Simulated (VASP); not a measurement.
# VPt3 (I4/mmm) in VASP: further runs

Runs on VPt3. Level: PBE. Tasks: single point.

All numbers are computed with VASP 6.6.1; they aren't measurements. Logs are shortened: lines on timing, memory, paths and dates and some standing lists are left out, and cuts for length are marked.

## (1) The crystal as given

Symmetry: I4/mmm, No. 139, tetragonal system. Conventional cell: a = 3.861 Å, b = 3.861 Å, c = 7.824 Å, α = 90.00°, β = 90.00°, γ = 90.00°. Pt (site symmetry -4m2) has 8 Pt at 2.73 to 2.75 Å and 4 V at 2.75 Å as nearest neighbours. Pt (site symmetry 4/mmm) has 4 V at 2.73 Å and 8 Pt at 2.75 Å as nearest neighbours. V (site symmetry 4/mmm) is surrounded by 12 Pt at 2.73 to 2.75 Å.

## (2) Single point, PBE, collinear spin, ferromagnetic start

INCAR

```
PREC = Accurate
ENCUT = 500
EDIFF = 1E-7
ISMEAR = 0
SIGMA = 0.02
LREAL = False
LASPH = True
NELM = 150
ALGO = Fast
ISIF = 2
LWAVE = False
LCHARG = False
ISPIN = 2
MAGMOM = 0 0 0 2
LORBIT = 11
LMAXMIX = 4
GGA = PE
NBANDS = 30
```

KPOINTS

```
Automatic mesh
0
Gamma
  10 10 10
```

POSCAR

```
VPt3
4.7705
   -0.404674562415      0.404674562415      0.820039828110
    0.404674562415     -0.404674562415      0.820039828110
    0.404674562415      0.404674562415     -0.820039828110
Pt V
3 1
Direct
    0.2500000000      0.7500000000      0.5000000000
    0.7500000000      0.2500000000      0.5000000000
    0.5000000000      0.5000000000      0.0000000000
    0.0000000000      0.0000000000      0.0000000000
```

Potentials or basis: VASP PAW PBE potentials, release 64 (Pt, V).

The run is started by

```sh
$ cat potpaw_PBE.64/Pt/POTCAR potpaw_PBE.64/V/POTCAR > POTCAR
$ mpirun -np 1 vasp_std > vasp.out
```

OUTCAR:

```text
PREC = Accurate
   ENCUT = 500
   EDIFF = 1E-7
   ISMEAR = 0
   LREAL = False
   LASPH = True
   NELM = 150
   ISIF = 2
   ISPIN = 2
   LORBIT = 11
   GGA = PE

 ion  position               nearest neighbor table
   1  0.250  0.750  0.500-   2 2.73   2 2.73   2 2.73   2 2.73   4 2.75   3 2.75   4 2.75   3 2.75
                             4 2.75   4 2.75   3 2.75   3 2.75
   2  0.750  0.250  0.500-   1 2.73   1 2.73   1 2.73   1 2.73   4 2.75   3 2.75   4 2.75   4 2.75
                             3 2.75   3 2.75   4 2.75   3 2.75
   3  0.500  0.500  0.000-   4 2.73   4 2.73   4 2.73   4 2.73   2 2.75   1 2.75   2 2.75   2 2.75
                             1 2.75   1 2.75   2 2.75   1 2.75
   4  0.000  0.000  0.000-   3 2.73   3 2.73   3 2.73   3 2.73   2 2.75   1 2.75   2 2.75   1 2.75
                             2 2.75   2 2.75   1 2.75   1 2.75

  LATTYP: Found a body centered tetragonal cell.
 ALAT       =     3.8610000000
 C/A-ratio  =     2.0264180264

  Lattice vectors:

 A1 = (  -1.9305000000,   1.9305000000,   3.9120000000)
 A2 = (   1.9305000000,  -1.9305000000,   3.9120000000)
 A3 = (   1.9305000000,   1.9305000000,  -3.9120000000)

Analysis of symmetry for initial positions (statically):
=====================================================================
 Subroutine PRICEL returns:
 Original cell was already a primitive cell.

 Routine SETGRP: Setting up the symmetry group for a
 body centered tetragonal supercell.

 Subroutine GETGRP returns: Found 16 space group operations
 (whereof 16 operations were pure point group operations)
 out of a pool of 16 trial point group operations.

The static configuration has the point symmetry D_4h.

Analysis of symmetry for dynamics (positions and initial velocities):
=====================================================================
 Subroutine PRICEL returns:
 Original cell was already a primitive cell.

 Routine SETGRP: Setting up the symmetry group for a
 body centered tetragonal supercell.

 Subroutine GETGRP returns: Found 16 space group operations
 (whereof 16 operations were pure point group operations)
 out of a pool of 16 trial point group operations.

The dynamic configuration has the point symmetry D_4h.

Analysis of structural, dynamic, and magnetic symmetry:
=====================================================================
 Subroutine PRICEL returns:
 Original cell was already a primitive cell.

 Routine SETGRP: Setting up the symmetry group for a
 body centered tetragonal supercell.

 Subroutine GETGRP returns: Found 16 space group operations
 (whereof 16 operations were pure point group operations)
 out of a pool of 16 trial point group operations.

The overall configuration has the point symmetry D_4h.

 Subroutine INISYM returns: Found 16 space group operations
 (whereof 16 operations are pure point group operations),
 and found     1 'primitive' translations

----------------------------------------------------------------------------------------

                                     Primitive cell

  volume of cell :      58.3174

  direct lattice vectors                    reciprocal lattice vectors
    -1.930500000  1.930500000  3.912000000     0.000000000  0.259000259  0.127811861
     1.930500000 -1.930500000  3.912000000     0.259000259  0.000000000  0.127811861
     1.930500000  1.930500000 -3.912000000     0.259000259  0.259000259  0.000000000

  length of vectors
     4.770472146  4.770472146  4.770472146     0.288820023  0.288820023  0.366281679

  position of ions in fractional coordinates (direct lattice)
     0.250000000  0.750000000  0.500000000
     0.750000000  0.250000000  0.500000000
     0.500000000  0.500000000  0.000000000
     0.000000000  0.000000000  0.000000000

  ion indices of the primitive-cell ions
   primitive index   ion index
                 1           1
                 2           2
                 3           3
                 4           4

----------------------------------------------------------------------------------------

[... 26 lines left out ...]
  0.000000  0.000000  0.000000      1.000000
  0.100000 -0.000000  0.000000      8.000000
  0.200000 -0.000000  0.000000      8.000000
  0.300000 -0.000000  0.000000      8.000000
  0.400000  0.000000  0.000000      8.000000
  0.500000 -0.000000  0.000000      4.000000
[... 16 lines left out ...]
  0.300000  0.300000  0.000000      8.000000
  0.400000  0.300000  0.000000     16.000000
 [... further k-points ...]
   k-points           NKPTS =    102   k-points in BZ     NKDIM =    102   number of bands    NBANDS=     30
   number of dos      NEDOS =    301   number of ions     NIONS =      4
   total plane-waves  NPLWV =  46656
   dimension x,y,z NGX =    36 NGY =   36 NGZ =   36
   dimension x,y,z NGXF=    72 NGYF=   72 NGZF=   72
   ions per type =               3   1
   NGX,Y,Z   is equivalent  to a cutoff of  12.55, 12.55, 12.55 a.u.
   NGXF,Y,Z  is equivalent  to a cutoff of  25.09, 25.09, 25.09 a.u.
 SYSTEM =  unknown system
   PREC   = accura    normal or accurate (medium, high low for compatibility)
   ISTART =      0    job   : 0-new  1-cont  2-samecut
   ICHARG =      2    charge: 1-file 2-atom 10-const
   ISPIN  =      2    spin polarized calculation?
   LNONCOLLINEAR =      F non collinear calculations
   LSORBIT =      F    spin-orbit coupling
   LASPH  =      T    aspherical Exc in radial PAW
   ENCUT  =  500.0 eV  36.75 Ry    6.06 a.u.   8.70  8.70  8.70*2*pi/ulx,y,z
   NELM   =    150;   NELMIN=  2; NELMDL= -5     # of ELM steps
   EDIFF  = 0.1E-06   stopping-criterion for ELM
   LREAL  =      F    real-space projection
   EDIFFG = 0.1E-05   stopping-criterion for IOM
   NSW    =      0    number of steps for IOM
   IBRION =     -1    ionic relax: 0-MD 1-quasi-New 2-CG
   NFREE  =      0    steps in history (QN), initial steepest desc. (CG)
   ISIF   =      2    stress and relaxation
   ISYM   =      2    0-nonsym 1-usesym 2-fastsym
   POTIM  = 0.5000    time-step for ionic-motion
   TEBEG  =    0.0;   TEEND  =   0.0 temperature during run
   PSTRESS=    0.0 pullay stress
   NELECT =      35.0000    total number of electrons
   NUPDOWN=      -1.0000    fix difference up-down
   EMIN   =  10.00;   EMAX   =-10.00  energy-range for DOS
   EFERMI =   0.00;   METHOD = LEGACY
   ISMEAR =     0;   SIGMA  =   0.02  broadening in eV -4-tet -1-fermi 0-gaus
   EFERMI_NEDOS =   21; number of points for ismear=-14 and -15
   IALGO  =     68    algorithm
   IMIX   =      4    mixing-type and parameters
     AMIX     =   0.40;   BMIX     =  1.00
     AMIX_MAG =   1.60;   BMIX_MAG =  1.00
  volume/ion in A,a.u.               =      14.58        98.39
  Fermi-wavevector in a.u.,A,eV,Ry     =   1.380908  2.609537 25.945038  1.906906
  Thomas-Fermi vector in A             =   2.505741
   LORBIT       =     11    0 simple, 1 ext, 2 COOP (PROOUT), +10 PAW based schemes
   GGA     = PE    functional components
   LHFCALC =     F    Hartree Fock is set to
   AEXX    =    0.0000 exact exchange contribution
   IVDW    =     0    specifies the selected vdW correction
   LEPSILON=     F    determine dielectric tensor
   LRPA    =     F    only Hartree local field effects (RPA)
 spin polarized calculation
 RMM-DIIS sequential band-by-band and
 Gauss-broadening in eV      SIGMA  =   0.02
  energy-cutoff  :      500.00
  volume of cell :       58.32
 maximum number of plane-waves:      1496
   NGX = 17   NGY = 17   NGZ = 17

 number of electron      35.0000004 magnetization       0.0651372

 number of electron      35.0000003 magnetization      -0.0005043

 Free energy of the ion-electron system (eV)
  ---------------------------------------------------
  ext. energy  EPLUGINS =         0.00000000
  ---------------------------------------------------
  free energy    TOTEN  =       -28.97665017 eV

  energy without entropy =      -28.97593445  energy(sigma->0) =      -28.97629231

 E-fermi :  10.5163     XC(G=0): -13.3007

 val. band max:       10.5160053198   @ k =  -0.2000  -0.4000   0.1000
 cond. band min:      10.5164436647   @ k =  -0.2000  -0.4000   0.1000
 fundamental gap:      0.0004383448
 Fermi energy:        10.5163236817

 spin component 1

 k-point     1 :       0.0000    0.0000    0.0000
  band No.  band energies     occupation
      1       0.6253      1.00000
      2       3.6847      1.00000
      3       4.0768      1.00000
      4       4.4585      1.00000
      5       5.6335      1.00000
      6       5.7493      1.00000
[... 757 lines left out ...]
     28      21.7008      0.00000
     29      24.3974      0.00000

 [... further k-points ...]

 spin component 2

 k-point     1 :       0.0000    0.0000    0.0000
  band No.  band energies     occupation
      1       0.6253      1.00000
      2       3.6847      1.00000
      3       4.0768      1.00000
      4       4.4585      1.00000
      5       5.6335      1.00000
      6       5.7493      1.00000
[... 757 lines left out ...]
     28      21.7007      0.00000
     29      24.3973      0.00000

 [... further k-points ...]

 [bands above 29 left out]

------------------------ aborting loop because EDIFF is reached ----------------------------------------

  FORCE on cell =-STRESS in cart. coord.  units (eV):
  Direction    XX          YY          ZZ          XY          YZ          ZX
  --------------------------------------------------------------------------------------
  -------------------------------------------------------------------------------------
  Total        1.9138041      1.9138041      1.7614823      0.0000000      0.0000000      0.0000000
  in kB       52.5786735     52.5786735     48.3938784      0.0000000      0.0000000      0.0000000
  external PRESSURE =      51.1837418 kB  Pullay stress =       0.0000000 kB

 VOLUME and BASIS-vectors are now :
 -----------------------------------------------------------------------------
  energy-cutoff  :      500.00
  volume of cell :       58.32
      direct lattice vectors                 reciprocal lattice vectors
    -1.930500000  1.930500000  3.912000000     0.000000000  0.259000259  0.127811861
     1.930500000 -1.930500000  3.912000000     0.259000259  0.000000000  0.127811861
     1.930500000  1.930500000 -3.912000000     0.259000259  0.259000259  0.000000000

 POSITION                                       TOTAL-FORCE (eV/Angst)
 -----------------------------------------------------------------------------------
      1.93050     -0.00000      1.95600         0.000000      0.000000      0.000000
     -0.00000      1.93050      1.95600        -0.000000     -0.000000     -0.000000
      0.00000      0.00000      3.91200         0.000000      0.000000      0.000000
      0.00000      0.00000      0.00000         0.000000      0.000000      0.000000
 -----------------------------------------------------------------------------------
    total drift:                               -0.000000      0.000000     -0.000000

  FREE ENERGIE OF THE ION-ELECTRON SYSTEM (eV)
  ---------------------------------------------------
  free  energy   TOTEN  =       -28.9766501706 eV

  energy  without entropy=      -28.9759344484  energy(sigma->0) =      -28.97629231

 total charge

# of ion       s       p       d       tot
------------------------------------------
    1        0.698   0.695   8.026   9.420
    2        0.698   0.695   8.026   9.420
    3        0.708   0.640   8.090   9.438
    4        0.456   0.643   3.336   4.436
--------------------------------------------------
tot          2.561   2.673  27.479  32.713

 magnetization (x)

# of ion       s       p       d       tot
------------------------------------------
    1        0.000   0.000   0.000   0.000
    2        0.000   0.000   0.000   0.000
    3        0.000  -0.000   0.000   0.000
    4       -0.000  -0.000  -0.001  -0.001
--------------------------------------------------
tot          0.000  -0.000  -0.000  -0.000
```

Run time: 13 min. Hardware: 1 thread of Intel Xeon Platinum 8488C (Sapphire Rapids), shared host; peak memory 0.41 GiB.

What came out:

```
Free energy                                           : -28.9767 eV
Pressure                                              : 5.1 GPa
Band gap on the k mesh                                : none (metal or under the smearing width)
Net moment                                            : 0.00 μB per cell
Valence electrons inside the program's atomic spheres : Pt 9.42, 9.44; V 4.44
```

## (3) Single point, PBE, collinear spin, ferromagnetic start

run.py

```python
from ase.calculators.vasp import Vasp
from ase.dft.bandgap import bandgap
from ase.io import read

atoms = read('VPt3.cif')
atoms.set_initial_magnetic_moments([0.0, 0.0, 0.0, 2.0])
calc = Vasp(
    directory='calc',
    xc='pbe',
    pp='PBE',
    setups='minimal',
    prec='Accurate',
    encut=500,
    ediff=1e-06,
    ismear=0,
    sigma=0.02,
    lreal=False,
    lasph=True,
    nelm=120,
    algo='Normal',
    isif=2,
    lwave=False,
    lcharg=True,
    ispin=2,
    lorbit=11,
    lmaxmix=4,
    lelf=True,
    lvhar=True,
    kpts=[10, 10, 10],
    gamma=True,
)
atoms.calc = calc

print('energy (eV):', atoms.get_potential_energy())
print('free energy (eV):', atoms.get_potential_energy(force_consistent=True))
print('forces (eV/A):')
print(atoms.get_forces())
print('stress (eV/A^3, Voigt):', atoms.get_stress())
print('Fermi level (eV):', calc.get_fermi_level())
print('moment (muB):', atoms.get_magnetic_moment())
print('site moments (muB):', atoms.get_magnetic_moments())
gap, top, bottom = bandgap(calc)
print('band gap (eV):', gap, 'from (spin, k, band)', top, 'to', bottom)
```

VPt3.cif

```cif
data_VPt3
_cell_length_a 4.77047215
_cell_length_b 4.77047215
_cell_length_c 4.77047215
_cell_angle_alpha 132.25823360
_cell_angle_beta 132.25823360
_cell_angle_gamma 69.82147951
_space_group_name_H-M_alt 'P1'
_space_group_name_Hall 'P 1'
_space_group_IT_number 1
loop_
_space_group_symop_operation_xyz
'x,y,z'
loop_
_atom_site_label
_atom_site_type_symbol
_atom_site_symmetry_multiplicity
_atom_site_Wyckoff_symbol
_atom_site_fract_x
_atom_site_fract_y
_atom_site_fract_z
_atom_site_occupancy
Pt1 Pt 1 a 0.2500000000 0.7500000000 0.5000000000 1
Pt2 Pt 1 a 0.7500000000 0.2500000000 0.5000000000 1
Pt3 Pt 1 a 0.5000000000 0.5000000000 0.0000000000 1
V1 V 1 a 0.0000000000 0.0000000000 0.0000000000 1
```

Potentials or basis: VASP PAW PBE potentials, release 64 (Pt, V).

The run is started by

```sh
$ python run.py
```

Wall time 6.1 min (1 thread of Intel Xeon Platinum 8488C (Sapphire Rapids), shared host); peak memory 0.37 GiB.

It converged, with:

```yaml
Free_energy: -28.9766 eV
Pressure: 5.1 GPa
Band_gap_on_the_k_mesh: none (metal or under the smearing width)
Net_moment: -0.01 μB per cell
Valence_electrons_inside_the_program's_atomic_spheres: Pt 9.42, 9.44; V 4.44
```

Stress tensor (GPa, compression positive):
```
 4.95 -0.20  0.00
-0.20  5.10  0.00
 0.00  0.00  5.24
```

Levels at points of the mesh, in eV from the Fermi level:
Spin up:
| k point | band 13 | band 14 | band 15 | band 16 | band 17 | band 18 | band 19 | band 20 | band 21 | band 22 |
| --- | --- | --- | --- | --- | --- | --- | --- | --- | --- | --- |
| (0.00, 0.00, 0.00) | -2.19 | -1.86 | -1.16 | 0.10 | 0.48 | 0.99 | 1.24 | 1.24 | 1.77 | 1.79 |
| (0.50, 0.00, 0.00) | -2.28 | -2.20 | -2.05 | -0.87 | -0.48 | -0.26 | 0.03 | 0.21 | 0.91 | 1.28 |
| (0.50, 0.50, 0.00) | -2.36 | -1.85 | -1.26 | -0.61 | -0.48 | -0.33 | 0.63 | 0.93 | 0.97 | 1.18 |
| (0.50, 0.50, 0.50) | -1.02 | -1.02 | -0.97 | -0.26 | 0.48 | 1.03 | 1.13 | 1.29 | 1.29 | 1.76 |
Spin down:
```csv
k point,band 14,band 15,band 16,band 17,band 18,band 19,band 20,band 21
"(0.00, 0.00, 0.00)",-1.86,-1.16,0.09,0.48,0.98,1.23,1.23,1.77
"(0.50, 0.00, 0.00)",-2.20,-2.05,-0.87,-0.48,-0.26,0.03,0.21,0.90
"(0.50, 0.50, 0.00)",-1.85,-1.26,-0.61,-0.48,-0.33,0.62,0.93,0.96
"(0.50, 0.50, 0.50)",-1.03,-0.97,-0.26,0.48,1.02,1.13,1.28,1.28
```

Spin-orbit coupling is left out, which matters for the levels of Pt.

## (4) The reference run

An earlier run on the cell as given: functional PBE; potentials or basis VASP PAW PBE potentials, release 64 (Pt, V_sv); cutoff 520 eV; k mesh 10 × 10 × 10; occupations fermi-dirac, width 0.05 eV; collinear spin, ferromagnetic start; starting moments [0.0, 0.0, 0.0, 2.0] μB.

- Pressure: 6.1 GPa
- Band gap on the k mesh: none (metal or under the smearing width)
- Net moment: 0.00 μB per cell
- Valence electrons inside the program's atomic spheres: Pt 9.43, 9.45; V 11.37
